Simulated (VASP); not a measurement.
# Lattice of AlFe3 across functionals and dispersion corrections

Wanted: equilibrium cells of AlFe3 at many levels, with their cost. The levels: LDA, PBEsol, r2SCAN, r2SCAN + rVV10, optB86b-vdW, BLYP + D3(BJ), rev-vdW-DF2 and SCAN. LASPH is on for some levels and off for others; the table marks which. The start is a computed cell from the Materials Project.

Method: LDA, spin-polarised from a ferromagnetic start; plane waves and PAW (Al, Fe), in the first sound run; inputs show where later runs differ, in VASP 6.6.1.

**1. The starting structure**

Before any relaxation, the start is as follows. The structure is cubic, space group Fm-3m (No. 225). Conventional cell: a = 5.774 Å, b = 5.774 Å, c = 5.774 Å, α = 90.00°, β = 90.00°, γ = 90.00°. Al has 8 Fe at 2.50 Å nearest. Nearest to Fe lie 8 Fe at 2.50 Å. Nearest to Fe lie 4 Al at 2.50 Å and 4 Fe at 2.50 Å. Farther neighbours are not listed.

Structure file:

```
Al Fe
1.0
     0.00000    2.88714    2.88714
     2.88714    0.00000    2.88714
     2.88714    2.88714    0.00000
Al Fe
1 3
Direct
  0.00000 0.00000 0.00000
  0.50000 0.50000 0.50000
  0.25000 0.25000 0.25000
  0.75000 0.75000 0.75000
```

**2. Relaxation with LDA**

Properties are meant for the cell that this level of theory prefers, so cell and atoms are relaxed first (ISIF = 3) until forces and stress are small; EDIFFG sets the threshold. LDA, the lowest rung, knows the local density alone.

Input file INCAR:

```
SYSTEM = AlFe3
PREC = Accurate
ENCUT = 520
EDIFF = 1E-06
NELM = 100
ISMEAR = -1
SIGMA = 0.05
LREAL = .FALSE.
ALGO = Normal
GGA = CA
NBANDS = 21
ISPIN = 2
MAGMOM = 0 3 3 3
LMAXMIX = 4
LORBIT = 11
LWAVE = .FALSE.
LCHARG = .FALSE.
KPAR = 4
IBRION = 2
NSW = 60
ISIF = 3
EDIFFG = -0.01
```

Input file POSCAR:

```
AlFe3
1.0
    0.0000000000      2.8871421494      2.8871421494
    2.8871421494      0.0000000000      2.8871421494
    2.8871421494      2.8871421494      0.0000000000
Al Fe
1 3
Direct
    0.0000000000      0.0000000000      0.0000000000
    0.5000000000      0.5000000000      0.5000000000
    0.2500000000      0.2500000000      0.2500000000
    0.7500000000      0.7500000000      0.7500000000
```

Input file KPOINTS:

```
Automatic mesh
0
Gamma
6 6 6
0 0 0
```

Potentials, in the order of the species: Al and Fe (PBE family, release 64).

The run is started by

```console
> mpirun -np 4 vasp_std
```

The log of the run:

```text
[banner, memory and clock lines left out]
running    4 mpi-ranks, on    1 nodes
 distrk:  each k-point on    1 cores,    4 groups
 distr:  one band on    1 cores,    1 groups

 POSCAR found type information on POSCAR AlFe
 POSCAR found :  2 types and       4 ions
|                                                                             |
|               ----> ADVICE to this user running VASP <----                  |
|                                                                             |
|     You enforced a specific xc type in the INCAR file but a different       |
|     [... a line on the potential file left out ...]
|     I HOPE YOU KNOW WHAT YOU ARE DOING!                                     |
|                                                                             |

 LDA part: xc-table for (Slater(with rela. corr.)+CA(PZ))
 , standard interpolation
 POSCAR, INCAR and KPOINTS ok, starting setup
 FFT: planning ... GRIDC
 FFT: planning ... GRID_SOFT
 FFT: planning ... GRID
 WAVECAR not read
 entering main loop
       N       E                     dE             d eps       ncg     rms          rms(c)
DAV:   1     0.166592992395E+03    0.16659E+03   -0.11585E+04  1352   0.152E+03
DAV:   2    -0.278344565333E+02   -0.19443E+03   -0.18438E+03  1344   0.313E+02
DAV:   3    -0.367953192590E+02   -0.89609E+01   -0.81109E+01  1515   0.901E+01
DAV:   4    -0.370313249470E+02   -0.23601E+00   -0.23420E+00  1590   0.136E+01
DAV:   5    -0.370398434809E+02   -0.85185E-02   -0.85167E-02  1696   0.222E+00    0.223E+01
DAV:   6    -0.348986320221E+02    0.21412E+01   -0.54342E+01  1649   0.112E+02    0.187E+01
DAV:   7    -0.348147347600E+02    0.83897E-01   -0.13672E+01  1722   0.907E+01    0.265E+01
DAV:   8    -0.326107849999E+02    0.22039E+01   -0.10399E+01  1706   0.498E+01    0.597E+00
DAV:   9    -0.325564446239E+02    0.54340E-01   -0.42719E-01  1656   0.973E+00    0.235E+00
DAV:  10    -0.325392817254E+02    0.17163E-01   -0.77942E-02  1716   0.401E+00    0.134E+00
DAV:  11    -0.325365698564E+02    0.27119E-02   -0.22384E-02  1919   0.188E+00    0.526E-01
DAV:  12    -0.325364331375E+02    0.13672E-03   -0.20034E-03  1582   0.566E-01    0.272E-01
DAV:  13    -0.325362553475E+02    0.17779E-03   -0.54300E-04  1615   0.378E-01    0.112E-01
DAV:  14    -0.325362446016E+02    0.10746E-04   -0.12490E-04  1812   0.127E-01    0.372E-02
DAV:  15    -0.325362447386E+02   -0.13699E-06   -0.14809E-05  1662   0.612E-02    0.206E-02
DAV:  16    -0.325362454868E+02   -0.74815E-06   -0.20633E-06  1004   0.261E-02
   1 F= -.32536245E+02 E0= -.32520048E+02  d E =-.325362E+02  mag=     5.8905
 curvature:   0.00 expect dE= 0.000E+00 dE for cont linesearch  0.000E+00
 trial: gam= 0.00000 g(F)=  0.331E-47 g(S)=  0.835E+00 ort = 0.000E+00 (trialstep = 0.100E+01)
 search vector abs. value=  0.835E+00
 bond charge predicted
       N       E                     dE             d eps       ncg     rms          rms(c)
DAV:   1    -0.409727532301E+02   -0.84365E+01   -0.14132E+02  1379   0.177E+02    0.307E+01
DAV:   2    -0.344796936132E+02    0.64931E+01   -0.58083E+01  1488   0.126E+02    0.183E+01
DAV:   3    -0.333396898524E+02    0.11400E+01   -0.94018E+00  1589   0.546E+01    0.108E+01
DAV:   4    -0.329998323978E+02    0.33986E+00   -0.29349E+00  1459   0.408E+01    0.867E+00
DAV:   5    -0.327967111038E+02    0.20312E+00   -0.25711E-01  1698   0.118E+01    0.383E+00
DAV:   6    -0.327307181340E+02    0.65993E-01   -0.14241E-01  1915   0.670E+00    0.164E+00
DAV:   7    -0.327240290599E+02    0.66891E-02   -0.28179E-02  1736   0.252E+00    0.514E-01
DAV:   8    -0.327241487458E+02   -0.11969E-03   -0.24166E-03  1452   0.836E-01    0.239E-01
DAV:   9    -0.327242551121E+02   -0.10637E-03   -0.55843E-04  1667   0.391E-01    0.652E-02
DAV:  10    -0.327242617772E+02   -0.66651E-05   -0.83948E-05  1487   0.127E-01    0.346E-02
DAV:  11    -0.327242621846E+02   -0.40737E-06   -0.36129E-06  1239   0.332E-02
   2 F= -.32724262E+02 E0= -.32706056E+02  d E =-.188017E+00  mag=     2.8319
[...]
3 F= -.32823321E+02 E0= -.32798353E+02  d E =-.287075E+00  mag=     3.6565
[...]
4 F= -.32824342E+02 E0= -.32800489E+02  d E =-.288097E+00  mag=     3.2705
[...]
5 F= -.32804402E+02 E0= -.32783921E+02  d E =-.268156E+00  mag=     2.9586
 curvature:  -3.06 expect dE=-0.279E+00 dE for cont linesearch -0.279E+00
 ZBRENT: interpolating
 opt :   0.6902  next Energy=   -32.824724 (dE=-0.288E+00)
 bond charge predicted
       N       E                     dE             d eps       ncg     rms          rms(c)
DAV:   1    -0.330116700338E+02   -0.20727E+00   -0.32753E+00  1369   0.292E+01    0.391E+00
DAV:   2    -0.329240902051E+02    0.87580E-01   -0.16347E+00  1507   0.214E+01    0.339E+00
DAV:   3    -0.330097409727E+02   -0.85651E-01   -0.83359E-01  1753   0.209E+01    0.562E+00
DAV:   4    -0.328267567079E+02    0.18298E+00   -0.32142E-01  1651   0.138E+01    0.667E-01
DAV:   5    -0.328264621055E+02    0.29460E-03   -0.23484E-02  1398   0.143E+00    0.349E-01
DAV:   6    -0.328247758410E+02    0.16863E-02   -0.19303E-03  1825   0.608E-01    0.791E-02
DAV:   7    -0.328247889631E+02   -0.13122E-04   -0.11617E-04  1597   0.135E-01    0.455E-02
DAV:   8    -0.328247965778E+02   -0.76147E-05   -0.12802E-05  1778   0.727E-02    0.281E-02
DAV:   9    -0.328247973966E+02   -0.81880E-06   -0.68232E-06  1437   0.539E-02
   6 F= -.32824797E+02 E0= -.32801680E+02  d E =-.288552E+00  mag=     3.1858
 curvature:  -0.00 expect dE=-0.255E-07 dE for cont linesearch -0.255E-07
 trial: gam=-0.00269 g(F)=  0.241E-46 g(S)=  0.608E-05 ort = 0.225E-02 (trialstep = 0.938E+00)
 search vector abs. value=  0.144E-09
 reached required accuracy - stopping structural energy minimisation
```

Run time: 32 s. Hardware: 4 MPI ranks of Intel Xeon 6975P-C (Granite Rapids), shared host; peak memory 0.72 GiB; 2 min of CPU time.

Lines that name or quote the potential files are left out of all logs, and their timing lines are given in words.

Parts of OUTCAR (step 2):

```text
ion  position               nearest neighbor table
   1  0.000  0.000  0.000-   3 2.50   4 2.50   4 2.50   4 2.50   4 2.50   3 2.50   3 2.50   3 2.50
                             2 2.89   2 2.89   2 2.89   2 2.89   2 2.89   2 2.89
   2  0.500  0.500  0.500-   3 2.50   4 2.50   3 2.50   3 2.50   3 2.50   4 2.50   4 2.50   4 2.50
                             1 2.89   1 2.89   1 2.89   1 2.89   1 2.89   1 2.89
   3  0.250  0.250  0.250-   1 2.50   2 2.50   1 2.50   1 2.50   1 2.50   2 2.50   2 2.50   2 2.50
                             4 2.89   4 2.89   4 2.89   4 2.89   4 2.89   4 2.89
   4  0.750  0.750  0.750-   1 2.50   2 2.50   2 2.50   2 2.50   2 2.50   1 2.50   1 2.50   1 2.50
                             3 2.89   3 2.89   3 2.89   3 2.89   3 2.89   3 2.89

  LATTYP: Found a face centered cubic cell.
 ALAT       =     5.7742842988

 Subroutine GETGRP returns: Found 48 space group operations
 (whereof 48 operations were pure point group operations)

The static configuration has the point symmetry O_h .

 Found     16 irreducible k-points:

   k-points           NKPTS =     16   k-points in BZ     NKDIM =     16   number of bands    NBANDS=     21

   dimension x,y,z NGX =    30 NGY =   30 NGZ =   30
   dimension x,y,z NGXF=    60 NGYF=   60 NGZF=   60

   ENCUT  =  520.0 eV  38.22 Ry    6.18 a.u.   7.59  7.59  7.59*2*pi/ulx,y,z

   NELECT =      27.0000    total number of electrons

 k-points in reciprocal lattice and weights: Automatic mesh
   0.00000000  0.00000000  0.00000000       0.005
   0.16666667  0.00000000  0.00000000       0.037
   0.33333333  0.00000000  0.00000000       0.037
   0.50000000  0.00000000  0.00000000       0.019
   0.16666667  0.16666667  0.00000000       0.028
   0.33333333  0.16666667  0.00000000       0.111
   0.50000000  0.16666667  0.00000000       0.111
  -0.33333333  0.16666667  0.00000000       0.111
  -0.16666667  0.16666667  0.00000000       0.056
[...]
-0.33333333  0.33333333  0.16666667       0.111
  -0.33333333  0.50000000  0.16666667       0.056

 average (electrostatic) potential at core
       1 -70.7463       2 -41.4239       3 -40.7826       4 -40.7826

 E-fermi :   7.6225

 spin component 1
 k-point     1 :       0.0000    0.0000    0.0000
  band No.  band energies     occupation
    ...
     10       6.8101      1.00000
     11       6.8101      1.00000
     12       7.4196      0.98303
     13       7.4196      0.98303
     14       7.4196      0.98303
     15       7.8763      0.00621
     16       7.8763      0.00621
     17      13.8217      0.00000
     18      13.8217      0.00000
     19      13.8217      0.00000
    ...

 k-point     2 :       0.1667    0.0000    0.0000
  band No.  band energies     occupation
    ...
     10       6.7629      1.00000
     11       6.7629      1.00000
     12       7.0891      0.99998
     13       7.1856      0.99984
     14       7.1856      0.99984
     15       7.8338      0.01440
     16       7.8338      0.01440
     17      11.2255      0.00000
     18      13.2551      0.00000
     19      13.2551      0.00000
    ...

 k-point     3 :       0.3333    0.0000    0.0000
  band No.  band energies     occupation
    ...
     12       6.6970      1.00000
     13       6.9200      1.00000
     14       6.9200      1.00000
     15       7.6036      0.59337
     16       7.6036      0.59337
     17       8.7363      0.00000
     18      12.9032      0.00000
     19      12.9032      0.00000
     20      13.9214      0.00000
     21      13.9214      0.00000

 k-point     4 :       0.5000    0.0000    0.0000
  band No.  band energies     occupation
    ...
     12       6.4210      1.00000
     13       6.8743      1.00000
     14       6.8743      1.00000
     15       7.3995      0.98858
     16       7.3995      0.98858
     17       7.8470      0.01110
     18      12.9292      0.00000
     19      12.9292      0.00000
     20      13.3356      0.00000
     21      13.3356      0.00000

 k-point     5 :       0.1667    0.1667    0.0000
  band No.  band energies     occupation
    ...
     10       6.5989      1.00000
     11       6.8826      1.00000
     12       7.0668      0.99999
     13       7.0668      0.99999
     14       7.0905      0.99998
     15       7.8106      0.02273
     16       7.8646      0.00783
     17      11.6654      0.00000
     18      11.6654      0.00000
     19      12.8297      0.00000
    ...

 k-point     6 :       0.3333    0.1667    0.0000
  band No.  band energies     occupation
    ...
     10       6.3193      1.00000
     11       6.5881      1.00000
     12       6.7916      1.00000
     13       6.8474      1.00000
     14       6.9534      1.00000
     15       7.6879      0.21273
     16       7.7123      0.14235
     17       9.3910      0.00000
     18      10.8043      0.00000
     19      11.4713      0.00000
    ...

  Total       -0.0129664     -0.0129664     -0.0129664     -0.0000000      0.0000000      0.0000000
  in kB       -0.4878315     -0.4878315     -0.4878315     -0.0000000      0.0000000      0.0000000
  external PRESSURE =      -0.4878315 kB  Pullay stress =       0.0000000 kB

  energy-cutoff  :      520.00
  volume of cell :       42.59
      direct lattice vectors                 reciprocal lattice vectors
     0.000000000  2.771678628  2.771678628    -0.180396095  0.180396095  0.180396095
     2.771678628 -0.000000000  2.771678628     0.180396095 -0.180396095  0.180396095
     2.771678628  2.771678628  0.000000000     0.180396095  0.180396095 -0.180396095

 POSITION                                       TOTAL-FORCE (eV/Angst)
 -----------------------------------------------------------------------------------
      0.00000      0.00000      0.00000         0.000000     -0.000000      0.000000
      2.77168      2.77168      2.77168         0.000000     -0.000000      0.000000
      1.38584      1.38584      1.38584        -0.000000     -0.000000     -0.000000
      4.15752      4.15752      4.15752         0.000000      0.000000      0.000000
 -----------------------------------------------------------------------------------
    total drift:                                0.000000     -0.000000      0.000000

  FREE ENERGIE OF THE ION-ELECTRON SYSTEM (eV)
  ---------------------------------------------------
  free  energy   TOTEN  =       -32.8247973966 eV

  energy  without entropy=      -32.7785623740  energy(sigma->0) =      -32.80167989

 reached required accuracy - stopping structural energy minimisation

 total charge
# of ion       s       p       d       tot
------------------------------------------
    1        0.418   0.471   0.000   0.889
    2        0.529   0.635   6.264   7.428
    3        0.486   0.603   6.491   7.580
    4        0.486   0.603   6.491   7.580
--------------------------------------------------
tot          1.919   2.313  19.246  23.478

 magnetization (x)
# of ion       s       p       d       tot
------------------------------------------
    1        0.005  -0.012   0.000  -0.007
    2        0.004  -0.007   2.094   2.090
    3       -0.010  -0.019   0.566   0.537
    4       -0.010  -0.019   0.566   0.537
--------------------------------------------------
tot         -0.010  -0.057   3.226   3.158

[... 6 further parts left out ...]
```

The magnetic state follows from one typed start and may not be the lowest. The k-mesh is coarse for a metal. The PAW data sets were made with PBE, though LDA sets exist; this is a small mismatch. After so large a change of volume the plane waves of the start cell no longer fit, so the final stress carries a basis-set error. The run keeps the 48 symmetry operations of its start, so it cannot find a distortion of lower symmetry.

Step by step:

| step | energy less that of the first step (eV) | largest force (eV/Å) | pressure (GPa) | volume (Å³) |
| --- | --- | --- | --- | --- |
| 1 | 0.0000 | 0.0000 | -15.99 | 48.13 |
| 2 | -0.1880 | 0.0000 | 14.83 | 40.24 |
| 3 | -0.2871 | 0.0000 | -0.85 | 42.90 |
| 4 | -0.2881 | 0.0000 | -0.82 | 42.74 |
| 5 | -0.2682 | 0.0000 | 6.13 | 41.48 |
| 6 | -0.2886 | 0.0000 | -0.05 | 42.59 |

| conventional cell, symmetrised | before | after | change |
| --- | --- | --- | --- |
| a (Å) | 5.774 | 5.543 | -4.0 % |
| b (Å) | 5.774 | 5.543 | -4.0 % |
| c (Å) | 5.774 | 5.543 | -4.0 % |
| volume (Å³/atom) | 12.03 | 10.65 | -11.5 % |

The relaxed structure:

```cif
data_structure
_symmetry_space_group_name_H-M 'P 1'
_symmetry_Int_Tables_number 1
_cell_length_a 3.9197
_cell_length_b 3.9197
_cell_length_c 3.9197
_cell_angle_alpha 60.000
_cell_angle_beta 60.000
_cell_angle_gamma 60.000
_cell_volume 42.59
loop_
_atom_site_label
_atom_site_type_symbol
_atom_site_fract_x
_atom_site_fract_y
_atom_site_fract_z
_atom_site_occupancy
Al1 Al 0.00000 0.00000 0.00000 1
Fe2 Fe 0.50000 0.50000 0.50000 1
Fe3 Fe 0.25000 0.25000 0.25000 1
Fe4 Fe 0.75000 0.75000 0.75000 1
```

Numbers from this step:

```
electrons                                         : 27
bands                                             : 21
irreducible k-points                              : 16
symmetry operations                               : 48
free energy (TOTEN)                               : -32.82 eV
energy at zero smearing                           : -32.80 eV
Fermi energy                                      : 7.622 eV
pressure                                          : -0.04878 GPa
moment of the cell, from the last line of the log : 3.186 μB
metallic                                          : yes
SCF cycles over all ionic steps                   : 87
```

Spin moment in the PAW sphere by atom:

| atom | spin moment in the PAW sphere (μB) |
| --- | --- |
| Al1 | -0.01 |
| Fe2 | 2.09 |
| Fe3 | 0.54 |
| Fe4 | 0.54 |

It ends with forces that vanish by symmetry and a pressure of -0.05 GPa. The conventional cell has a = 5.543 Å. The largest moment is 2.09 μB.

(Continued in part 2 of 4.)

[Lines on the potential files, build, host, timing and source positions are cut from VASP's logs without a mark.]

[Logs are printed without paths, hosts, clocks, repeated set-up lines and the standing remarks that a program may print on its own settings, such as how far it seeks lower states.]

[Hosts, paths, dates, database ids (printed as entryN), source tags and the programs' standing remarks are cut or masked in the printed files.]

[A measured line is paired with the nearest computed mode of its activity, which favours agreement.]

[In band tables of VASP the shares of atoms and orbitals are scaled to a sum of 1 inside the atoms' spheres.]
